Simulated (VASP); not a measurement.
# TiRe (R3m) in VASP: a series of runs, part 2 of 2

VASP 6.6.1. Earlier steps stand in the parts before.

**3. Electric field gradients, PBEsol (shortest bond scaled by 0.88)**

File INCAR:

```
  PREC = Accurate
  ENCUT = 410
  EDIFF = 1E-8
  ISMEAR = -1
  SIGMA = 0.05
  LREAL = False
  LASPH = True
  NELM = 120
  ALGO = Normal
  ISIF = 2
  LWAVE = False
  LCHARG = False
  GGA = PS
  LEFG = True
  NBANDS = 20
  GGA_COMPAT = False
```

File KPOINTS:

```
regular mesh
0
Gamma
  10 10 10
```

File POSCAR:

```
TiRe
1.0
    3.1180000000      0.0000000000      0.0000000000
    0.0000000000      3.1180000000      0.0000000000
    0.0000000000      0.0000000000      3.1180000000
Ti Re
1 1
Direct
    0.4700000000      0.4700000000      0.4700000000
    0.0300000000      0.0300000000      0.0300000000
```

Potentials or basis: VASP PAW PBE potentials, release 64 (Ti_sv, Re_sv_GW).

On the command line:

```
cat potpaw_PBE.64/Ti_sv/POTCAR potpaw_PBE.64/Re_sv_GW/POTCAR > POTCAR
mpirun -np 1 vasp_std > vasp.out
```

OUTCAR:

```text
PREC = Accurate
   ENCUT = 410
   EDIFF = 1E-8
   ISMEAR = -1
   LREAL = False
   LASPH = True
   NELM = 120
   ISIF = 2
   GGA = PS

 ion  position               nearest neighbor table
   1  0.470  0.470  0.470-   2 2.38   2 2.61   2 2.61   2 2.61   2 2.82   2 2.82   2 2.82   2 3.02

   2  0.030  0.030  0.030-   1 2.38   1 2.61   1 2.61   1 2.61   1 2.82   1 2.82   1 2.82   1 3.02

  LATTYP: Found a simple cubic cell.
 ALAT       =     3.1180000000

  Lattice vectors:

 A1 = (   3.1180000000,   0.0000000000,   0.0000000000)
 A2 = (   0.0000000000,   3.1180000000,   0.0000000000)
 A3 = (   0.0000000000,   0.0000000000,   3.1180000000)

Analysis of symmetry for initial positions (statically):
=====================================================================
 Subroutine PRICEL returns:
 Original cell was already a primitive cell.

[... 742 lines left out ...]
  energy-cutoff  :      410.00
  volume of cell :       30.31
      direct lattice vectors                 reciprocal lattice vectors
     3.118000000  0.000000000  0.000000000     0.320718409  0.000000000  0.000000000
     0.000000000  3.118000000  0.000000000     0.000000000  0.320718409  0.000000000
     0.000000000  0.000000000  3.118000000     0.000000000  0.000000000  0.320718409

 POSITION                                       TOTAL-FORCE (eV/Angst)
 -----------------------------------------------------------------------------------
      1.46546      1.46546      1.46546         1.739970      1.739970      1.739970
      0.09354      0.09354      0.09354        -1.739970     -1.739970     -1.739970
 -----------------------------------------------------------------------------------
    total drift:                                0.000033      0.000033      0.000032

  FREE ENERGIE OF THE ION-ELECTRON SYSTEM (eV)
  ---------------------------------------------------
  free  energy   TOTEN  =       -23.6237450872 eV

  energy  without entropy=      -23.6037537104  energy(sigma->0) =      -23.61374940

 Electric field gradients (V/A^2)
---------------------------------------------------------------------
 ion       V_xx      V_yy      V_zz      V_xy      V_xz      V_yz
---------------------------------------------------------------------
   1       0.000     0.000    -0.000     0.271     0.271     0.271
   2       0.000    -0.000    -0.000    16.233    16.233    16.233
---------------------------------------------------------------------

 Electric field gradients after diagonalization (V/A^2)
 (convention: |V_zz| > |V_xx| > |V_yy|)
----------------------------------------------------------------------
 ion       V_xx      V_yy      V_zz     asymmetry (V_yy - V_xx)/ V_zz
----------------------------------------------------------------------
   1      -0.271    -0.271     0.542       0.000
   2     -16.233   -16.233    32.467       0.000
----------------------------------------------------------------------

           NMR quadrupolar parameters

 Cq : quadrupolar parameter    Cq=e*Q*V_zz/h
 eta: asymmetry parameters     (V_yy - V_xx)/ V_zz
 Q  : nuclear electric quadrupole moment in mb (millibarn)
----------------------------------------------------------------------
 ion       Cq(MHz)       eta       Q (mb)
----------------------------------------------------------------------
   1       0.001       0.000       1.000
   2       0.079       0.000       1.000
----------------------------------------------------------------------
```

stdout:

```text
POSCAR found type information on POSCAR TiRe
 POSCAR found :  2 types and       2 ions
 scaLAPACK will be used
 -----------------------------------------------------------------------------
|                                                                             |
|                                                                             |
|     You enforced a specific xc type in the INCAR file but a different       |
|     I HOPE YOU KNOW WHAT YOU ARE DOING!                                     |
|                                                                             |
 -----------------------------------------------------------------------------

 LDA part: xc-table for (Slater+PW92), standard interpolation
 POSCAR, INCAR and KPOINTS ok, starting setup
 FFT: planning ... GRIDC
 FFT: planning ... GRID_SOFT
 FFT: planning ... GRID
 WAVECAR not read
 entering main loop
ion   1

ion   2
```

It took 30 s on 1 thread of Intel Xeon Platinum 8559C (Emerald Rapids), shared host; peak memory 0.18 GiB.

What came out:

```yaml
Free_energy: -23.6237 eV
Pressure: -0.8 GPa
Largest_force: 3.014 eV/Å
Band_gap_on_the_k_mesh: zero (an odd number of electrons rules out a gap without spin polarisation)
Largest_electric_field_gradient_by_atom: Ti +0.5; Re +32.5 V/Å²
```

Forces on the atoms (eV/Å):
```
Ti   1.740  1.740  1.740
Re  -1.740 -1.740 -1.740
```

Electric field gradients, principal values (V/Å²):
| atom | least | middle | greatest (by size) |
| --- | --- | --- | --- |
| 1 Ti | -0.271 | -0.271 | 0.542 |
| 2 Re | -16.233 | -16.233 | 32.467 |

Caveat: the cell differs from its parent crystal (shortest bond scaled by 0.88); without QUAD_EFG the Cq values of the log hold for a quadrupole moment of 1 mb, not for the nuclei; the PAW data sets were made with another functional, which shifts forces and pressure a little; spin-orbit coupling is left out, which moves the levels of the heavy elements.
